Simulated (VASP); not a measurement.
# Cu3Pt (Pm-3m) in VASP: a series of runs, part 2 of 2

VASP 6.6.1. Earlier steps stand in the parts before.

## Step 5: Single point, r2SCAN

This run uses another cell than the first one, of 12.77 Å³/atom.

POSCAR

```
Cu3Pt
1.0
    3.7104663900      0.0000000000      0.0000000000
    0.0000000000      3.7104663900      0.0000000000
    0.0000000000      0.0000000000      3.7104663900
Cu Pt
3 1
Direct
    0.0000000000      0.5000000000      0.5000000000
    0.5000000000      0.0000000000      0.5000000000
    0.5000000000      0.5000000000      0.0000000000
    0.0000000000      0.0000000000      0.0000000000
```

INCAR.step1

```
SYSTEM = Cu3Pt
  PREC = Accurate
  ENCUT = 520
  ISMEAR = -1
  SIGMA = 0.1
  LREAL = .FALSE.
  LASPH = .TRUE.
  NELM = 100
  NBANDS = 30
  GGA = PE
  ALGO = Normal
  EDIFF = 1E-4
  LWAVE = .TRUE.
  LCHARG = .FALSE.
```

INCAR.step2

```
SYSTEM = Cu3Pt
  PREC = Accurate
  ENCUT = 520
  EDIFF = 1E-7
  ISMEAR = -1
  SIGMA = 0.1
  LREAL = .FALSE.
  LASPH = .TRUE.
  NELM = 100
  ALGO = Normal
  ISIF = 2
  LWAVE = .FALSE.
  LCHARG = .FALSE.
  METAGGA = R2SCAN
  LMIXTAU = .TRUE.
  NBANDS = 30
  ISTART = 1
```

KPOINTS

```
Automatic mesh
0
G
  9 9 9
  0 0 0
```

Potentials or basis: VASP PAW PBE potentials, release 64 (Cu, Pt).

Started as:

```sh
cat potpaw_PBE.64/Cu/POTCAR potpaw_PBE.64/Pt/POTCAR > POTCAR
cp INCAR.step1 INCAR
mpirun -np 1 vasp_std > vasp.out
cp INCAR.step2 INCAR
mpirun -np 1 vasp_std > vasp.out
```

OUTCAR:

```text
SYSTEM = Cu3Pt
   PREC = Accurate
   ENCUT = 520
   EDIFF = 1E-7
   ISMEAR = -1
   LREAL = .FALSE.
   LASPH = .TRUE.
   NELM = 100
   ISIF = 2
   METAGGA = R2SCAN
   ISTART = 1

 ion  position               nearest neighbor table
   1  0.000  0.500  0.500-   2 2.62   3 2.62   4 2.62   3 2.62   4 2.62   2 2.62   4 2.62   4 2.62
                             2 2.62   3 2.62   3 2.62   2 2.62
   2  0.500  0.000  0.500-   1 2.62   3 2.62   4 2.62   3 2.62   4 2.62   1 2.62   3 2.62   3 2.62
                             1 2.62   4 2.62   4 2.62   1 2.62
   3  0.500  0.500  0.000-   1 2.62   2 2.62   4 2.62   1 2.62   2 2.62   2 2.62   4 2.62   2 2.62
                             1 2.62   4 2.62   1 2.62   4 2.62
   4  0.000  0.000  0.000-   1 2.62   2 2.62   3 2.62   1 2.62   2 2.62   1 2.62   3 2.62   1 2.62
                             2 2.62   3 2.62   2 2.62   3 2.62

  LATTYP: Found a simple cubic cell.
 ALAT       =     3.7104663900

  Lattice vectors:

 A1 = (   3.7104663900,   0.0000000000,   0.0000000000)
 A2 = (   0.0000000000,   3.7104663900,   0.0000000000)
 A3 = (   0.0000000000,   0.0000000000,   3.7104663900)

Analysis of symmetry for initial positions (statically):
=====================================================================
 Subroutine PRICEL returns:
 Original cell was already a primitive cell.

 Routine SETGRP: Setting up the symmetry group for a
 simple cubic supercell.

 Subroutine GETGRP returns: Found 48 space group operations
 (whereof 48 operations were pure point group operations)
 out of a pool of 48 trial point group operations.

The static configuration has the point symmetry O_h .

Analysis of symmetry for dynamics (positions and initial velocities):
=====================================================================
 Subroutine PRICEL returns:
 Original cell was already a primitive cell.

 Routine SETGRP: Setting up the symmetry group for a
 simple cubic supercell.

 Subroutine GETGRP returns: Found 48 space group operations
 (whereof 48 operations were pure point group operations)
 out of a pool of 48 trial point group operations.

The dynamic configuration has the point symmetry O_h .

 Subroutine INISYM returns: Found 48 space group operations
 (whereof 48 operations are pure point group operations),
 and found     1 'primitive' translations

----------------------------------------------------------------------------------------

                                     Primitive cell

  volume of cell :      51.0841

  direct lattice vectors                    reciprocal lattice vectors
     3.710466390  0.000000000  0.000000000     0.269507899  0.000000000  0.000000000
     0.000000000  3.710466390  0.000000000     0.000000000  0.269507899  0.000000000
     0.000000000  0.000000000  3.710466390     0.000000000  0.000000000  0.269507899

  length of vectors
     3.710466390  3.710466390  3.710466390     0.269507899  0.269507899  0.269507899

  position of ions in fractional coordinates (direct lattice)
     0.000000000  0.500000000  0.500000000
     0.500000000  0.000000000  0.500000000
     0.500000000  0.500000000  0.000000000
     0.000000000  0.000000000  0.000000000

  ion indices of the primitive-cell ions
   primitive index   ion index
[... 28 lines left out ...]

 Found     35 irreducible k-points:

 Following reciprocal coordinates:
            Coordinates               Weight
  0.000000  0.000000  0.000000      1.000000
  0.111111  0.000000  0.000000      6.000000
  0.222222  0.000000  0.000000      6.000000
  0.333333  0.000000  0.000000      6.000000
  0.444444  0.000000  0.000000      6.000000
  0.111111  0.111111  0.000000     12.000000
[... 16 lines left out ...]
  0.333333  0.333333  0.111111     24.000000
  0.444444  0.333333  0.111111     48.000000
 [... further k-points ...]
   k-points           NKPTS =     35   k-points in BZ     NKDIM =     35   number of bands    NBANDS=     30
   number of dos      NEDOS =    301   number of ions     NIONS =      4
   total plane-waves  NPLWV =  21952
   dimension x,y,z NGX =    28 NGY =   28 NGZ =   28
   dimension x,y,z NGXF=    56 NGYF=   56 NGZF=   56
   ions per type =               3   1
   NGX,Y,Z   is equivalent  to a cutoff of  12.55, 12.55, 12.55 a.u.
   NGXF,Y,Z  is equivalent  to a cutoff of  25.09, 25.09, 25.09 a.u.
 SYSTEM =  Cu3Pt
   PREC   = accura    normal or accurate (medium, high low for compatibility)
   ISTART =      1    job   : 0-new  1-cont  2-samecut
   ICHARG =      0    charge: 1-file 2-atom 10-const
   ISPIN  =      1    spin polarized calculation?
   LNONCOLLINEAR =      F non collinear calculations
   LSORBIT =      F    spin-orbit coupling
   LASPH  =      T    aspherical Exc in radial PAW
   ENCUT  =  520.0 eV  38.22 Ry    6.18 a.u.   6.90  6.90  6.90*2*pi/ulx,y,z
   NELM   =    100;   NELMIN=  2; NELMDL=  0     # of ELM steps
   EDIFF  = 0.1E-06   stopping-criterion for ELM
   LREAL  =      F    real-space projection
   EDIFFG = 0.1E-05   stopping-criterion for IOM
   NSW    =      0    number of steps for IOM
   IBRION =     -1    ionic relax: 0-MD 1-quasi-New 2-CG
   NFREE  =      0    steps in history (QN), initial steepest desc. (CG)
   ISIF   =      2    stress and relaxation
   ISYM   =      2    0-nonsym 1-usesym 2-fastsym
   POTIM  = 0.5000    time-step for ionic-motion
   TEBEG  =    0.0;   TEEND  =   0.0 temperature during run
   PSTRESS=    0.0 pullay stress
   NELECT =      43.0000    total number of electrons
   NUPDOWN=      -1.0000    fix difference up-down
   EMIN   =  10.00;   EMAX   =-10.00  energy-range for DOS
   EFERMI =   0.00;   METHOD = LEGACY
   ISMEAR =    -1;   SIGMA  =   0.10  broadening in eV -4-tet -1-fermi 0-gaus
   EFERMI_NEDOS =   21; number of points for ismear=-14 and -15
   IALGO  =     38    algorithm
   IMIX   =      4    mixing-type and parameters
     AMIX     =   0.40;   BMIX     =  1.00
     AMIX_MAG =   1.60;   BMIX_MAG =  1.00
  volume/ion in A,a.u.               =      12.77        86.18
  Fermi-wavevector in a.u.,A,eV,Ry     =   1.545738  2.921021 32.508471  2.389305
  Thomas-Fermi vector in A             =   2.651074
   LORBIT       =      0    0 simple, 1 ext, 2 COOP (PROOUT), +10 PAW based schemes
   METAGGA = R2SCAN    functional components
   LHFCALC =     F    Hartree Fock is set to
   AEXX    =    0.0000 exact exchange contribution
   IVDW    =     0    specifies the selected vdW correction
   LEPSILON=     F    determine dielectric tensor
   LRPA    =     F    only Hartree local field effects (RPA)
 non-spin polarized calculation
  energy-cutoff  :      520.00
  volume of cell :       51.08
 maximum number of plane-waves:      1390
 NGX is ok and might be reduce to    28
   NGX = 13   NGY = 13   NGZ = 13

 number of electron      43.0000102 magnetization

 Free energy of the ion-electron system (eV)
  ---------------------------------------------------
  ext. energy  EPLUGINS =         0.00000000
  ---------------------------------------------------
  free energy    TOTEN  =       -84.63821247 eV

  energy without entropy =      -84.58534285  energy(sigma->0) =      -84.61177766

 E-fermi :   8.0032     XC(G=0): -13.8800

 val. band max:        7.9921932401   @ k =   0.4444   0.4444   0.1111
 cond. band min:       8.0367406087   @ k =   0.3333   0.2222   0.0000
 fundamental gap:      0.0445473687
 Fermi energy:         8.0032251172

 k-point     1 :       0.0000    0.0000    0.0000
  band No.  band energies     occupation
      1      -1.4636      2.00000
      2       2.4006      2.00000
      3       2.4006      2.00000
      4       3.2736      2.00000
      5       3.2736      2.00000
      6       3.2736      2.00000
[... 781 lines left out ...]
     29      20.6085      0.00000
     30      21.3192      0.00000

 [... further k-points ...]

------------------------ aborting loop because EDIFF is reached ----------------------------------------

  FORCE on cell =-STRESS in cart. coord.  units (eV):
  Direction    XX          YY          ZZ          XY          YZ          ZX
  --------------------------------------------------------------------------------------
  -------------------------------------------------------------------------------------
  Total       -0.9535348     -0.9535348     -0.9535348      0.0000000     -0.0000000      0.0000000
  in kB      -29.9062267    -29.9062267    -29.9062267      0.0000000     -0.0000000      0.0000000
  external PRESSURE =     -29.9062267 kB  Pullay stress =       0.0000000 kB

 VOLUME and BASIS-vectors are now :
 -----------------------------------------------------------------------------
  energy-cutoff  :      520.00
  volume of cell :       51.08
      direct lattice vectors                 reciprocal lattice vectors
     3.710466390  0.000000000  0.000000000     0.269507899  0.000000000  0.000000000
     0.000000000  3.710466390  0.000000000     0.000000000  0.269507899  0.000000000
     0.000000000  0.000000000  3.710466390     0.000000000  0.000000000  0.269507899

 POSITION                                       TOTAL-FORCE (eV/Angst)
 -----------------------------------------------------------------------------------
      0.00000      1.85523      1.85523         0.000000      0.000000      0.000000
      1.85523      0.00000      1.85523         0.000000      0.000000      0.000000
      1.85523      1.85523      0.00000         0.000000      0.000000      0.000000
      0.00000      0.00000      0.00000         0.000000      0.000000      0.000000
 -----------------------------------------------------------------------------------
    total drift:                                0.000000      0.000000      0.000000

  FREE ENERGIE OF THE ION-ELECTRON SYSTEM (eV)
  ---------------------------------------------------
  free  energy   TOTEN  =       -84.6382124748 eV

  energy  without entropy=      -84.5853428483  energy(sigma->0) =      -84.61177766
```

Wall time 94 s (1 thread of Intel Xeon 6975P-C (Granite Rapids), shared host); peak memory 0.19 GiB.

What came out:

* Free energy: -84.6382 eV
* Pressure: -3.0 GPa
* Band gap on the k mesh: zero (an odd number of electrons rules out a gap without spin polarisation)

Caveat: the PAW data sets were made with another functional, which shifts forces and pressure a little; spin-orbit coupling is left out, which moves the levels of the heavy elements.

## Step 6: Overview

```csv
cell,gap on the mesh (eV),pressure (GPa)
"a = 3.661 Å, 4 atoms",none,4.7
"a = 3.686 Å, 4 atoms",none,0.6
"a = 3.710 Å, 4 atoms",none,-3.0
```

Alike in all rows: task single point; level r2SCAN; potentials or basis VASP PAW PBE potentials, release 64 (Cu, Pt); no spin polarisation; k mesh 9 × 9 × 9; cutoff (eV) 520; smearing fermi-dirac 0.1 eV.

Caveats: the PAW data sets were made with another functional, which shifts forces and pressure a little; spin-orbit coupling is left out, which moves the levels of the heavy elements; the cell stands under pressure (at least some runs).

Absolute energies hang on the potentials; compare differences alone.
